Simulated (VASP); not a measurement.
# LiB16P16 (a cell with a defect) in VASP: a series of runs

Runs on LiB16P16 (a cell with a defect). Level: PBE. Tasks: single point.

All numbers are computed with VASP 6.6.1; they aren't measurements. Logs are shortened: lines on timing, memory, paths and dates and some standing lists are left out, and cuts for length are marked.

## Step 1: The crystal as given

The cell holds a defect, 33 atoms: a = 7.672 Å, b = 7.672 Å, c = 8.313 Å, α = 116.19°, β = 116.19°, γ = 92.50°.

## Step 2: Single point, PBE

Input file INCAR:

```
SYSTEM = LiB16P16
ALGO     = Fast           ! electronic algorithm
EDIFF    = 1E-6           ! SCF threshold, eV
ENCUT    = 520            ! plane-wave cutoff, eV
GGA      = PE             ! functional
ISIF     = 2              ! what is computed and relaxed
ISMEAR   = 0              ! smearing method
LASPH    = .TRUE.         ! aspherical terms in the spheres
LCHARG   = .FALSE.        ! write CHGCAR
LREAL    = Auto         
LWAVE    = .FALSE.        ! write WAVECAR
NBANDS   = 88             ! bands
NELM     = 100            ! most SCF steps
PREC     = Accurate       ! precision mode
SIGMA    = 0.02           ! smearing width, eV
```

Input file KPOINTS:

```
Automatic mesh
0
Gamma
  2 2 2
  0.5 0.5 0.5
```

Input file POSCAR:

```
LiB16P16
1.0
   -4.7996152734      2.7710591701     -5.3056159553
    4.7996152734     -2.7710591701     -5.3056159553
   -3.1997435155     -5.5421183402      5.3056159553
B P Li
16 16 1
Direct
    0.1664896352      0.8330755047      0.5000303032
    0.6664588056      0.3330446622      0.4999686310
    0.2912340182      0.4601923808      0.2524012109
    0.7930363709      0.9603231623      0.2498879161
    0.4181370258      0.0811693006     -0.0000004502
    0.9177807101      0.5847672123     -0.0000005220
    0.0388323201      0.2077907757      0.7475979161
    0.5431479923      0.7104348492      0.7501112329
    0.5716542113      0.9125270369      0.4884708454
    0.0831829156      0.4240556289      0.5115281501
    0.7094951725      0.5408499327      0.2504203001
    0.2119131907      0.0415571214      0.2541311213
    0.8290353578      0.1714103795     -0.0000005906
    0.3385214581      0.6555895581      0.9999994937
    0.4590743872      0.2904291315      0.7495787219
    0.9577814139      0.7874253956      0.7458677987
    0.9795080662      0.6474850089      0.5001857354
    0.4793219278      0.1472987689      0.4998133655
    0.1035206812      0.2867698955      0.2693658801
    0.6061681109      0.7693110610      0.2490207078
    0.2417295715      0.8799410251     -0.0000004874
    0.7287806835      0.3991866740     -0.0000004507
    0.8341542977      0.0174035816      0.7306331827
    0.3571469695      0.5202899055      0.7509784194
    0.3943249087      0.7297476973      0.4996357775
    0.8946886548      0.2301114821      0.5003633085
    0.5208394211      0.3529072487      0.2505332620
    0.0222992577      0.8542215906      0.2509192163
    0.6472065189      0.9807448370     -0.0000004357
    0.1444613722      0.4768390599      0.9999995346
    0.2703057813      0.1023734613      0.7494658433
    0.7713794894      0.6033018138      0.7490796713
    1.0860923301      1.0854805091     -0.0000004705
```

Potentials or basis: VASP PAW PBE potentials, release 64 (B, P, Li_sv).

Launch:

```bash
$ cat potpaw_PBE.64/B/POTCAR potpaw_PBE.64/P/POTCAR potpaw_PBE.64/Li_sv/POTCAR > POTCAR
$ mpirun -np 1 vasp_std > vasp.out
```

OUTCAR:

```text
SYSTEM = LiB16P16
   EDIFF = 1E-6
   ENCUT = 520
   GGA = PE
   ISIF = 2
   ISMEAR = 0
   LASPH = .TRUE.
   LREAL = Auto
   NELM = 100
   PREC = Accurate

 ion  position               nearest neighbor table
   1  0.166  0.833  0.500-  25 1.95  31 1.95  28 1.96  17 1.98
   2  0.666  0.333  0.500-  26 1.95  27 1.95  32 1.96  18 1.98
   3  0.291  0.460  0.252-  25 1.95  30 1.96  27 1.98  19 2.01
   4  0.793  0.960  0.250-  29 1.96  26 1.96  28 1.97  20 2.00
   5  0.418  0.081  1.000-  29 1.95  31 1.97  27 1.97  21 2.01
   6  0.918  0.585  1.000-  30 1.96  28 1.96  32 1.96  22 1.99
   7  0.039  0.208  0.748-  26 1.95  30 1.96  31 1.98  23 2.01
   8  0.543  0.710  0.750-  29 1.96  25 1.96  32 1.97  24 2.00
   9  0.572  0.913  0.488-  23 1.90  18 1.94  20 1.95  25 1.97
  10  0.083  0.424  0.512-  19 1.90  17 1.94  24 1.95  26 1.97
  11  0.709  0.541  0.250-  22 1.96  17 1.96  20 1.96  27 2.00
  12  0.212  0.042  0.254-  18 1.93  28 1.98  21 2.05  19 2.07  33 2.09
  13  0.829  0.171  1.000-  22 1.94  29 1.98  23 2.04  19 2.04  33 2.11
  14  0.339  0.656  1.000-  21 1.90  24 1.94  20 1.94  30 1.98
  15  0.459  0.290  0.750-  22 1.96  18 1.96  24 1.96  31 2.00
  16  0.958  0.787  0.746-  17 1.93  32 1.98  21 2.05  23 2.07  33 2.09
  17  0.980  0.647  0.500-  16 1.93  10 1.94  11 1.96   1 1.98
  18  0.479  0.147  0.500-  12 1.93   9 1.94  15 1.96   2 1.98
  19  0.104  0.287  0.269-  10 1.90   3 2.01  33 2.02  13 2.04  12 2.07
  20  0.606  0.769  0.249-  14 1.94   9 1.95  11 1.96   4 2.00
  21  0.242  0.880  1.000-  14 1.90   5 2.01  33 2.02  12 2.05  16 2.05
  22  0.729  0.399  1.000-  13 1.94  11 1.96  15 1.96   6 1.99
  23  0.834  0.017  0.731-   9 1.90   7 2.01  33 2.02  13 2.04  16 2.07
  24  0.357  0.520  0.751-  14 1.94  10 1.95  15 1.96   8 2.00
  25  0.394  0.730  0.500-   3 1.95   1 1.95   8 1.96   9 1.97
  26  0.895  0.230  0.500-   7 1.95   2 1.95   4 1.96  10 1.97
  27  0.521  0.353  0.251-   2 1.95   5 1.97   3 1.98  11 2.00
  28  0.022  0.854  0.251-   1 1.96   6 1.96   4 1.97  12 1.98
  29  0.647  0.981  1.000-   5 1.95   8 1.96   4 1.96  13 1.98
  30  0.144  0.477  1.000-   6 1.96   7 1.96   3 1.96  14 1.98
  31  0.270  0.102  0.749-   1 1.95   5 1.97   7 1.98  15 2.00
  32  0.771  0.603  0.749-   2 1.96   6 1.96   8 1.97  16 1.98
  33  0.086  0.085  1.000-  21 2.02  19 2.02  23 2.02  12 2.09  16 2.09  13 2.11

  LATTYP: Found a face centered orthorhombic cell.
 ALAT       =    10.6112319106
 B/A-ratio  =     1.0445758583
 C/A-ratio  =     1.2061723059

  Lattice vectors:

 A1 = (   1.5998717579,  -8.3131775103,   0.0000000000)
 A2 = (  -3.1997435155,  -5.5421183402,  -5.3056159553)
 A3 = (   4.7996152734,  -2.7710591701,  -5.3056159553)

Analysis of symmetry for initial positions (statically):
=====================================================================
 Subroutine PRICEL returns:
 Original cell was already a primitive cell.

 Routine SETGRP: Setting up the symmetry group for a
 face centered orthorhombic supercell.

 Subroutine GETGRP returns: Found  2 space group operations
 (whereof  2 operations were pure point group operations)
 out of a pool of  8 trial point group operations.

The static configuration has the point symmetry C_1h.

Analysis of symmetry for dynamics (positions and initial velocities):
=====================================================================
 Subroutine PRICEL returns:
 Original cell was already a primitive cell.

 Routine SETGRP: Setting up the symmetry group for a
 face centered orthorhombic supercell.

 Subroutine GETGRP returns: Found  2 space group operations
 (whereof  2 operations were pure point group operations)
 out of a pool of  8 trial point group operations.

The dynamic configuration has the point symmetry C_1h.

 Subroutine INISYM returns: Found  2 space group operations
 (whereof  2 operations are pure point group operations),
 and found     1 'primitive' translations

----------------------------------------------------------------------------------------

                                     Primitive cell

  volume of cell :     376.3455

  direct lattice vectors                    reciprocal lattice vectors
    -4.799615273  2.771059170 -5.305615955    -0.117196893 -0.022554553 -0.094239765
     4.799615273 -2.771059170 -5.305615955     0.039065631 -0.112772763 -0.094239765
    -3.199743515 -5.542118340  5.305615955    -0.078131262 -0.135327316  0.000000000

  length of vectors
     7.672329266  7.672329266  8.312821117     0.152068909  0.152068909  0.156262525

  position of ions in fractional coordinates (direct lattice)
     0.166489635  0.833075505  0.500030303
     0.666458806  0.333044662  0.499968631
     0.291234018  0.460192381  0.252401211
     0.793036371  0.960323162  0.249887916
     0.418137026  0.081169301  0.999999550
     0.917780710  0.584767212  0.999999478
[... 25 lines left out ...]
     0.771379489  0.603301814  0.749079671
     0.086092330  0.085480509  0.999999530

  ion indices of the primitive-cell ions
   primitive index   ion index
                 1           1
                 2           2
                 3           3
                 4           4
                 5           5
                 6           6
[... 25 lines left out ...]
                32          32
                33          33

----------------------------------------------------------------------------------------

 KPOINTS: Automatic mesh

Automatic generation of k-mesh.
 Grid dimensions read from file:
 generate k-points for:    2    2    2

 Generating k-lattice:

  Cartesian coordinates                     Fractional coordinates (reciprocal lattice)
    -0.058598447 -0.011277276 -0.047119882     0.500000000  0.000000000  0.000000000
     0.019532816 -0.056386382 -0.047119882     0.000000000  0.500000000  0.000000000
    -0.039065631 -0.067663658  0.000000000    -0.000000000  0.000000000  0.500000000

  Length of vectors
     0.076034454  0.076034454  0.078131262

  Shift w.r.t. Gamma in fractional coordinates (k-lattice)
     0.500000000  0.500000000  0.500000000

 Subroutine IBZKPT returns following result:
 ===========================================

 Found      3 irreducible k-points:

 Following reciprocal coordinates:
            Coordinates               Weight
  0.250000  0.250000  0.250000      2.000000
 -0.250000  0.250000  0.250000      4.000000
 -0.250000 -0.250000  0.250000      2.000000
   k-points           NKPTS =      3   k-points in BZ     NKDIM =      3   number of bands    NBANDS=     88
   number of dos      NEDOS =    301   number of ions     NIONS =     33
   total plane-waves  NPLWV = 230400
   dimension x,y,z NGX =    60 NGY =   60 NGZ =   64
   dimension x,y,z NGXF=   120 NGYF=  120 NGZF=  128
   ions per type =              16  16   1
   NGX,Y,Z   is equivalent  to a cutoff of  13.00, 13.00, 12.80 a.u.
   NGXF,Y,Z  is equivalent  to a cutoff of  26.00, 26.00, 25.60 a.u.
 SYSTEM =  LiB16P16
   PREC   = accura    normal or accurate (medium, high low for compatibility)
   ISTART =      0    job   : 0-new  1-cont  2-samecut
   ICHARG =      2    charge: 1-file 2-atom 10-const
   ISPIN  =      1    spin polarized calculation?
   LNONCOLLINEAR =      F non collinear calculations
   LSORBIT =      F    spin-orbit coupling
   LASPH  =      T    aspherical Exc in radial PAW
   ENCUT  =  520.0 eV  38.22 Ry    6.18 a.u.  14.27 14.27 15.46*2*pi/ulx,y,z
   NELM   =    100;   NELMIN=  2; NELMDL= -5     # of ELM steps
   EDIFF  = 0.1E-05   stopping-criterion for ELM
   LREAL  =      T    real-space projection
   EDIFFG = 0.1E-04   stopping-criterion for IOM
   NSW    =      0    number of steps for IOM
   IBRION =     -1    ionic relax: 0-MD 1-quasi-New 2-CG
   NFREE  =      0    steps in history (QN), initial steepest desc. (CG)
   ISIF   =      2    stress and relaxation
   ISYM   =      2    0-nonsym 1-usesym 2-fastsym
   POTIM  = 0.5000    time-step for ionic-motion
   TEBEG  =    0.0;   TEEND  =   0.0 temperature during run
   PSTRESS=    0.0 pullay stress
   NELECT =     131.0000    total number of electrons
   NUPDOWN=      -1.0000    fix difference up-down
   EMIN   =  10.00;   EMAX   =-10.00  energy-range for DOS
   EFERMI =   0.00;   METHOD = LEGACY
   ISMEAR =     0;   SIGMA  =   0.02  broadening in eV -4-tet -1-fermi 0-gaus
   EFERMI_NEDOS =   21; number of points for ismear=-14 and -15
   IALGO  =     68    algorithm
   IMIX   =      4    mixing-type and parameters
     AMIX     =   0.40;   BMIX     =  1.00
     AMIX_MAG =   1.60;   BMIX_MAG =  1.00
  volume/ion in A,a.u.               =      11.40        76.96
  Fermi-wavevector in a.u.,A,eV,Ry     =   1.151604  2.176215 18.043921  1.326191
  Thomas-Fermi vector in A             =   2.288260
   LORBIT       =      0    0 simple, 1 ext, 2 COOP (PROOUT), +10 PAW based schemes
   GGA     = PE    functional components
   LHFCALC =     F    Hartree Fock is set to
   AEXX    =    0.0000 exact exchange contribution
   IVDW    =     0    specifies the selected vdW correction
   LEPSILON=     F    determine dielectric tensor
   LRPA    =     F    only Hartree local field effects (RPA)
 non-spin polarized calculation
 RMM-DIIS sequential band-by-band and
 Gauss-broadening in eV      SIGMA  =   0.02
  energy-cutoff  :      520.00
  volume of cell :      376.35
 maximum number of plane-waves:     10130
 NGX is ok and might be reduce to    60
   NGX = 29   NGY = 29   NGZ = 31

 number of electron     131.0000002 magnetization

 Free energy of the ion-electron system (eV)
  ---------------------------------------------------
  ext. energy  EPLUGINS =         0.00000000
  ---------------------------------------------------
  free energy    TOTEN  =      -205.24453736 eV

  energy without entropy =     -205.24399759  energy(sigma->0) =     -205.24426747

 E-fermi :   9.2057     XC(G=0): -10.9615

 val. band max:        9.1750140310   @ k =  -0.2500  -0.2500   0.2500
 cond. band min:       9.2362913789   @ k =   0.2500   0.2500   0.2500
 fundamental gap:      0.0612773479
 Fermi energy:         9.2056527049

 k-point     1 :       0.2500    0.2500    0.2500
  band No.  band energies     occupation
      1     -38.8569      2.00000
      2      -7.0001      2.00000
      3      -6.9137      2.00000
      4      -6.7941      2.00000
      5      -6.6028      2.00000
      6      -5.0144      2.00000
[... 69 lines left out ...]
     76      11.0734      0.00000
     77      11.2376      0.00000

 k-point     2 :      -0.2500    0.2500    0.2500
  band No.  band energies     occupation
      1     -38.8569      2.00000
      2      -7.5244      2.00000
      3      -6.5099      2.00000
      4      -6.4100      2.00000
      5      -6.1172      2.00000
      6      -5.6645      2.00000
[... 69 lines left out ...]
     76      10.8335      0.00000
     77      11.0327      0.00000

 k-point     3 :      -0.2500   -0.2500    0.2500
  band No.  band energies     occupation
      1     -38.8569      2.00000
      2      -7.6799      2.00000
      3      -6.1349      2.00000
      4      -6.1014      2.00000
      5      -5.9665      2.00000
      6      -5.8564      2.00000
[... 69 lines left out ...]
     76      10.9873      0.00000
     77      11.2392      0.00000
 [bands above 77 left out]

------------------------ aborting loop because EDIFF is reached ----------------------------------------

  FORCE on cell =-STRESS in cart. coord.  units (eV):
  Direction    XX          YY          ZZ          XY          YZ          ZX
  --------------------------------------------------------------------------------------
  -------------------------------------------------------------------------------------
  Total       11.0890276     13.3757530     -3.7691222      1.9803622      0.0160748     -0.0278424
  in kB       47.2081828     56.9432246    -16.0458983      8.4307936      0.0684337     -0.1185306
  external PRESSURE =      29.3685030 kB  Pullay stress =       0.0000000 kB

 VOLUME and BASIS-vectors are now :
 -----------------------------------------------------------------------------
  energy-cutoff  :      520.00
  volume of cell :      376.35
      direct lattice vectors                 reciprocal lattice vectors
    -4.799615273  2.771059170 -5.305615955    -0.117196893 -0.022554553 -0.094239765
     4.799615273 -2.771059170 -5.305615955     0.039065631 -0.112772763 -0.094239765
    -3.199743515 -5.542118340  5.305615955    -0.078131262 -0.135327316  0.000000000

 POSITION                                       TOTAL-FORCE (eV/Angst)
 -----------------------------------------------------------------------------------
      1.59939     -4.61838     -2.65034         0.010685      0.005023      0.031209
     -3.20003     -1.84697     -2.65034         0.000992     -0.011765      0.031209
      0.00332     -1.86703     -2.64764        -0.000964      0.004566      0.071753
      0.00333     -1.84847     -7.97684         0.000640     -0.002742      0.029468
     -4.81706     -4.60836      2.65649        -0.003312      0.001912      0.059000
     -4.79808     -4.61932     -2.66633        -0.001424      0.000822      0.033880
[... 25 lines left out ...]
     -3.20357     -3.68574     -3.31920         0.002713     -0.011943      0.023665
     -3.20268     -5.54042      4.39531        -0.014981      0.008649     -1.670509
 -----------------------------------------------------------------------------------
    total drift:                               -0.012125     -0.009887      0.005770

  FREE ENERGIE OF THE ION-ELECTRON SYSTEM (eV)
  ---------------------------------------------------
  free  energy   TOTEN  =      -205.2445373623 eV

  energy  without entropy=     -205.2439975862  energy(sigma->0) =     -205.24426747
```

It took 4.2 min on 1 thread of Intel Xeon 6975P-C (Granite Rapids), shared host; peak memory 0.52 GiB.

Results:

* Free energy: -205.2445 eV
* Largest force: 1.671 eV/Å
* Band gap on the k mesh: none (metal or under the smearing width)

Forces in eV/Å, atoms in the order of the input:
```
B    0.011  0.005  0.031
B    0.001 -0.012  0.031
B   -0.001  0.005  0.072
B    0.001 -0.003  0.029
B   -0.003  0.002  0.059
B   -0.001  0.001  0.034
B   -0.004 -0.001  0.072
B    0.003  0.001  0.029
B    0.022  0.013  0.047
B    0.000 -0.026  0.047
B   -0.008  0.006  0.015
B    0.077  0.039  0.061
B   -0.068  0.039  0.070
B   -0.012  0.007  0.038
B   -0.009  0.003  0.015
B    0.004 -0.086  0.061
P   -0.003 -0.041  0.043
P    0.034  0.023  0.043
P    0.004 -0.033  0.174
P   -0.001  0.001  0.029
P   -0.021  0.012  0.163
P   -0.040  0.023  0.036
P    0.030  0.012  0.174
P   -0.002  0.000  0.029
P    0.008  0.012  0.049
P   -0.007 -0.013  0.049
P   -0.012 -0.005  0.023
P    0.012  0.004  0.024
P   -0.004  0.002  0.039
P    0.004 -0.002  0.035
P   -0.002  0.013  0.023
P    0.003 -0.012  0.024
Li  -0.015  0.009 -1.671
```

Caveat: the k mesh is coarse (spacing up to 0.49 Å⁻¹), so the values aren't converged; the cutoff is under 1.25 times the usual one of these potentials, so pressure, stress and relaxed cells hold a basis-set (Pulay) error.

(Part 1 of 2 ends here.)
